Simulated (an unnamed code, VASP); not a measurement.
**MnO (Manganosite) in two plane-wave programs**

Wanted: the spread between two codes on one cell, functional and k mesh. The two relaxations start from unlike cells of this crystal (the structure described is the unnamed code's start), so only their ends are compared.

Calculated with the unnamed code; plane waves, with VASP 6.6.1 beside it; PBEsol.

### 1. The structure

The structure is cubic, space group Fm-3m (No. 225). Conventional cell: a = 4.446 Å, b = 4.446 Å, c = 4.446 Å, α = 90.00°, β = 90.00°, γ = 90.00°. Nearest to Mn lie 6 O at 2.22 Å. Nearest to O lie 6 Mn at 2.22 Å. Farther neighbours and most contacts between anions are not listed.

### 2. The unnamed code: relaxation of cell and atoms, PBEsol

The unnamed code runs on its default PAW (the set named soft_2) files.

The relaxed volume is the usual yardstick between codes: in a stiff, nearly cubic crystal its relative difference is about their pressure difference at one cell divided by the bulk modulus.

Contents of input.yaml:

```yaml
crystal:
  lattice:
    - [0.0, 2.223, 2.223]
    - [2.223, 0.0, 2.223]
    - [2.223, 2.223, 0.0]
  atoms:
    - { symbol: Mn, position: [0.0, 0.0, 0.0], spin: 4.0 }
    - { symbol: O, position: [0.5, 0.5, 0.5] }
magnetization:
  spin_polarized: true
kpoints:
  mp_grid: { grid: [10, 10, 10] }
scf:
  occupations: { method: fermi_dirac, width: 0.05 }
hamiltonian:
  xc: pbesol
  pseudopotentials: { kind: paw }
output:
  forces: true
  stress: true
  write_density: true
  write_potential: true
  elf: true
  volumetric_format: npy
relax:
  f_tol: 0.01
  max_steps: 60
  cell: {}
```

Launch:

```console
$ dft run input.yaml --threads 4 --pin off --max-ram 8192MiB --backend cpu --events-out ev --progress --plain --runs-dir out
```

Numbers of over 12 decimals in the logs are rounded to 6 here.

Log:

```text
Engine: dft, x86_64-unknown-linux-gnu
Pseudopotentials: kind: paw
Pseudopotential: Mn, paw, valence charge 15, recommended cutoff 420 eV (normal), Mn.paw
Pseudopotential: O, paw, valence charge 6, recommended cutoff 420 eV (normal), O.paw
Functional definition: PBEsol
  exchange = pbesol_x
  correlation = pbesol_c
Crystal: 2 atoms, lattice volume = 21.971 Å³
Basis set: ecut = 420 eV, 411 PW (Γ), exchange–correlation on 48×48×48 points (8 copies of the dense FFT grid, shifted against one another)
Bands: 17, of which v1, the nominal top of the filled ones, is band 11 counted from 1 (10 counted from 0)
Symmetry: 48 space group operations
Space group: Fm-3m (ITA 225), of the structure as read, at distance tolerance 2.8e-5 Å
Magnetic group: BNS 225.116 (UNI 1618), of the structure as read, at distance tolerance 2.8e-5 Å
k-points: 47 of 1000
Non-local potential: Mn, projectors of the file, l = 0: 3, l = 1: 2, l = 2: 3, l = 3: 1
Non-local potential: O, projectors of the file, l = 0: 2, l = 1: 2, l = 2: 1
PAW form: soft (Blöchl's): semilocal exchange-correlation on the pseudo side does not see the compensation charge
PAW frozen core: Mn, regenerated for the run's functional, and the local potential with it (the file was generated under x = pbe(κ = 0.804, μ = 0.219515), c = pbe(β = 0.066725))
PAW frozen core: O, regenerated for the run's functional, and the local potential with it (the file was generated under x = pbe(κ = 0.804, μ = 0.219515), c = pbe(β = 0.066725))
PAW one-centre angular grid: Mn, 590 points (default); XC on 64 Gauss nodes
PAW one-centre angular grid: O, 110 points (default); XC on 64 Gauss nodes
Initial density: superposition of atomic densities (chi_scale 0.1, normalization cell, long waves kept (reshape's long-wave potential 0.00 eV rms))
Starting moments: Σ|m| = 4 μB on 1 of 2 sites
Initial wavefunctions: pseudopotential atomic-orbital guess
Functional: x = pbesol(κ = 0.804, μ = 0.123457), c = pbesol(β = 0.046)
SCF iter   1: F=—  HF=-4429.593685 eV  |F-HF|=—  |Δ(HF+E_count)|=         —  Δρ=1.29e-1 (↑1.29e-1 ↓7.65e-2)  dr2=6.97e0  dr2_m=4.26e-1  M=4.276 μB ∫|m|=4.276 μB  β_m=0.30  ethr=3.10e-3  ⟨swp⟩=3.6  Hψ=6499  notcnv=0
Mixer restart at iter 1: flushing history
preconditioner: auto → none  [metal: Δε(μ)=0.055 eV  Ē_g=12.319 eV  σ=0.050 eV  W_gap=0.27  n_scr=8 (ndim 8)  ℏωp=28.6 eV  f_vac=0.000  D(μ)=1.26/eV (n_scr^D=14)  sad-step TF]
SCF iter   2: F=—  HF=-4429.213967 eV  |F-HF|=—  |Δ(HF+E_count)|=   3.80e-1  Δρ=6.44e-2 (↑6.44e-2 ↓2.92e-2)  dr2=1.20e0  dr2_m=2.25e-1  M=4.411 μB ∫|m|=4.411 μB  β_m=0.40  ethr=3.10e-3  ⟨swp⟩=3.1  Hψ=3818  notcnv=0  defer=48
SCF iter   3: F=—  HF=-4429.258680 eV  |F-HF|=—  |Δ(HF+E_count)|=   4.47e-2  Δρ=1.99e-2 (↑1.99e-2 ↓1.62e-2)  dr2=7.65e-2  dr2_m=4.73e-2  M=4.507 μB ∫|m|=4.507 μB  β_m=0.56  ethr=3.10e-3  ⟨swp⟩=2.7  Hψ=3031  notcnv=0  defer=77
SCF iter   4: F=—  HF=-4429.288517 eV  |F-HF|=—  |Δ(HF+E_count)|=         —  Δρ=1.65e-2 (↑1.65e-2 ↓1.28e-2)  dr2=8.85e-3  dr2_m=4.00e-2  M=4.716 μB ∫|m|=4.716 μB  β_m=0.56  ethr=3.64e-4  ⟨swp⟩=2.6  Hψ=3152  notcnv=0  defer=88
Mixer restart at iter 4: flushing history
SCF iter   5: F=—  HF=-4429.303102 eV  |F-HF|=—  |Δ(HF+E_count)|=   1.46e-2  Δρ=7.52e-3 (↑5.07e-3 ↓7.52e-3)  dr2=1.95e-3  dr2_m=7.35e-3  M=4.723 μB ∫|m|=4.723 μB  β_m=0.74  ethr=4.21e-5  ⟨swp⟩=2.3  Hψ=2885  notcnv=0  defer=88
SCF iter   6: F=—  HF=-4429.312591 eV  |F-HF|=—  |Δ(HF+E_count)|=   9.49e-3  Δρ=7.87e-3 (↑7.87e-3 ↓1.98e-3)  dr2=5.76e-3  dr2_m=4.44e-3  M=4.767 μB ∫|m|=4.767 μB  β_m=0.61  ethr=9.27e-6  ⟨swp⟩=2.0  Hψ=3109  notcnv=0  defer=88
SCF iter   7: F=—  HF=-4429.309601 eV  |F-HF|=—  |Δ(HF+E_count)|=   2.99e-3  Δρ=7.36e-4 (↑3.46e-4 ↓7.36e-4)  dr2=1.86e-4  dr2_m=3.40e-5  M=4.762 μB ∫|m|=4.762 μB  β_m=0.60  ethr=9.27e-6  ⟨swp⟩=2.0  Hψ=3222  notcnv=0  defer=88
SCF iter   8: F=—  HF=-4429.309565 eV  |F-HF|=—  |Δ(HF+E_count)|=   3.56e-5  Δρ=4.63e-4 (↑4.63e-4 ↓2.25e-4)  dr2=4.72e-5  dr2_m=5.99e-6  M=4.763 μB ∫|m|=4.763 μB  β_m=0.59  ethr=8.88e-7  ⟨swp⟩=2.1  Hψ=2444  notcnv=0  defer=88
SCF iter   9: F=—  HF=-4429.309579 eV  |F-HF|=—  |Δ(HF+E_count)|=   1.40e-5  Δρ=1.91e-4 (↑1.91e-4 ↓7.74e-5)  dr2=8.18e-6  dr2_m=9.14e-7  M=4.763 μB ∫|m|=4.763 μB  β_m=0.80  ethr=2.25e-7  ⟨swp⟩=2.3  Hψ=2197  notcnv=0  defer=88
SCF iter  10: F=—  HF=-4429.309581 eV  |F-HF|=—  |Δ(HF+E_count)|=   1.53e-6  Δρ=3.25e-5 (↑3.25e-5 ↓1.14e-5)  dr2=2.25e-7  dr2_m=3.14e-8  M=4.763 μB ∫|m|=4.763 μB  β_m=0.90  ethr=3.90e-8  ⟨swp⟩=2.1  Hψ=2133  notcnv=0  defer=88
SCF iter  11: F=—  HF=-4429.309581 eV  |F-HF|=—  |Δ(HF+E_count)|=   7.68e-8  Δρ=3.09e-6 (↑3.09e-6 ↓9.83e-7)  dr2=1.45e-9  dr2_m=5.97e-10  M=4.763 μB ∫|m|=4.763 μB  β_m=0.95  ethr=1.07e-9  ⟨swp⟩=2.0  Hψ=2202  notcnv=0  defer=88
[...]
SCF iter   6: F=—  HF=-4429.351123 eV  |F-HF|=—  |Δ(HF+E_count)|=   1.16e-7  Δρ=4.76e-6 (↑4.76e-6 ↓3.42e-6)  dr2=9.85e-9  dr2_m=7.57e-10  M=4.461 μB ∫|m|=4.461 μB  β_m=0.70  ethr=5.44e-10  ⟨swp⟩=2.3  Hψ=2355  notcnv=0
SCF iter   7: F=—  HF=-4429.351123 eV  |F-HF|=—  |Δ(HF+E_count)|=   8.25e-9  Δρ=3.33e-7 (↑2.26e-7 ↓3.33e-7)  dr2=5.38e-12  dr2_m=1.29e-11  M=4.461 μB ∫|m|=4.461 μB  β_m=0.85  ethr=4.69e-11  ⟨swp⟩=2.0  Hψ=2192  notcnv=0
SCF iter   8: F=-4429.351123 eV  HF=-4429.351123 eV  |F-HF|=6.37e-12  |Δ(HF+E_count)|=  4.47e-10  Δρ=1.84e-7 (↑3.10e-8 ↓1.84e-7)  dr2=7.66e-12  dr2_m=1.70e-12  M=4.461 μB ∫|m|=4.461 μB  ethr=1.00e-12  ⟨swp⟩=3.8  Hψ=5878  notcnv=0
SCF 5 converged in 8 iterations: F = -4429.351123 eV  dr2 = 7.66e-12
relax step   5: F+E_penalty+E_count = -4429.35112303 eV  Δ(F+E_penalty+E_count) = +4.653e-3 eV  max|allowed force component| = 2.735e-29 eV/Å  Δτ_max = 0.0000 Å  P = -0.354 GPa  Ω = 20.321 Å³  stress off target by 3.54e-1 GPa  SCF on the basis re-selected at this cell (its energy is not comparable with the rows above)  (8 SCF iters)
[...]
relax step   6: F+E_penalty+E_count = -4429.35150454 eV  Δ(F+E_penalty+E_count) = -3.815e-4 eV  max|allowed force component| = 3.971e-29 eV/Å  Δτ_max = 0.0000 Å  P = +0.001 GPa  Ω = 20.249 Å³  energy of the carried Pulay correction = +3.018e-4 eV  (6 SCF iters, dr2 threshold 2.00e-7 eV, accepted)
[...]
relax step   7: F+E_penalty+E_count = -4429.35126929 eV  Δ(F+E_penalty+E_count) = +2.353e-4 eV  max|allowed force component| = 1.170e-29 eV/Å  Δτ_max = 0.0000 Å  P = -0.015 GPa  Ω = 20.249 Å³  stress off target by 1.50e-2 GPa  SCF on the basis re-selected at this cell (its energy is not comparable with the rows above)  (7 SCF iters)
basis re-selected at this cell: Δ(F+E_penalty+E_count) = +2.353e-4 eV, ΔP = -0.016 GPa vs the last step (what re-selecting the basis moved, of the pressure what is left beyond the Pulay correction that the steps carried, after the strain that the cell walked since its last selection, with what the two solves' SCF thresholds leave and, on support functions, any second-order correction that the steps lacked; it is no m [...]
SCF converged after 7 iterations
Magnetization: 4.4451 μB (12.7226 up, 8.2774 down)
Absolute magnetization: 4.4451 μB (∫|ρ↑−ρ↓|, with the PAW one-centre terms)
Spin contamination: 0.0162 ħ² per cell (⟨S²⟩ above its minimum at these occupations)
Per-site moments (μB) at R_I (Å): [(3.763521, 0.892375), (0.202002, 0.892375)]
Free energy (F): -4429.351269 eV
Harris-Foulkes:  -4429.351269 eV  (|F-HF|=2.73e-12)
Internal energy: -4429.341444 eV  (E = F + TS)
E sigma→0 (E₀):  -4429.346357 eV
Entropy (-TS):   -0.009825 eV (-4.912 meV/atom)
Fermi energy:    14.847770 eV
--- Per-component energies (eV) ---
  E_band       = -222.101128
  E_kinetic    = 475.891003
  E_local      = -2133.737705  (includes V_loc(G=0)·N_el)
  E_nonlocal   = 302.957945
  E_hartree    = 855.990635
  E_xc         = -183.467008
  E_vxc        = -235.640448  (∫ρ·V_xc dr)
  E_paw        = -1429.483606  (= ΣΔE_a)
  E_vpaw       = -343.555608  (= ΣTr[D̂ρ^β])
  E_aug_tail   = 0.002389  (compensation charges beyond the density's cutoff)
  E_ewald      = -2317.700036
  E_core_change = 0.204938  (= ΣΔE_core)
  E_smearing   = -0.009825  (= −TS)
  E_closure    = 0.000000  (closes the sum)
  Σ components = -4429.351269   (vs F -4429.351269, Δ=0.00e0)
--- Forces (eV/Å), atoms counted from 1 ---
  atom   1  Mn     0.00000000     0.00000000    -0.00000000
  atom   2  O     -0.00000000    -0.00000000     0.00000000
  max |Σ_I F_I| component: 2.29e-29 eV/Å
--- Stress (GPa, compression-positive) ---
       -0.015017      -0.000000      -0.000000
        0.000000      -0.015017      -0.000000
       -0.000000      -0.000000      -0.015017
  P = ⅓ Tr σ = -0.0150 GPa (-0.150 kbar)
--- Band table (eV; the first three rows and the last of 94) ---
  k-point 0 ↑: bands = [... 7 lower, 10.5696, 11.5255, 11.5255, 11.5255, 12.1155, 12.1155, 14.5609, 28.8015, ... 2 higher]
  k-point 1 ↑: bands = [... 7 lower, 10.0479, 11.6558, 11.6558, 11.7819, 12.6568, 12.6568, 15.2382, 27.8260, ... 2 higher]
  k-point 2 ↑: bands = [... 7 lower, 9.2693, 11.9081, 11.9081, 12.0830, 13.5861, 13.5861, 16.5606, 25.9495, ... 2 higher]
  k-point 46 ↓: bands = [... 7 lower, 8.9788, 15.2045, 16.2858, 16.8721, 17.0933, 17.6016, 23.8032, 24.2934, ... 2 higher]
--- Relaxed structure (5 steps of the walk, 5 accepted, 2 SCFs on fresh bases) ---
  F+E_penalty+E_count = -4429.35126929 eV   max|allowed force component| = 1.170e-29 eV/Å   (the final SCF, on the basis selected at the relaxed cell)
  cell:  # Å, volume = 20.2489 Å³
    - [0, 2.163334, 2.163334]
    - [2.163334, 0, 2.163334]
    - [2.163334, 2.163334, 0]
  atoms:
    - { symbol: Mn, position: [0, 0, 0] }
    - { symbol: O, position: [0.500000, 0.500000, 0.500000] }
```

Wall time 4.5 s (4 threads of Intel Xeon 6975P-C (Granite Rapids), shared host); peak memory 0.35 GiB.

(Part 1 of 2 ends here.)

[Lines on the potential files, build, host, timing and source positions are cut from VASP's logs without a mark.]

[Logs are printed without paths, hosts, clocks, repeated set-up lines and the standing remarks that a program may print on its own settings, such as how far it seeks lower states.]

[Hosts, paths, dates, database ids (printed as entryN), source tags and the programs' standing remarks are cut or masked in the printed files.]

[VASP runs that did not converge can be left out without a line of their own.]
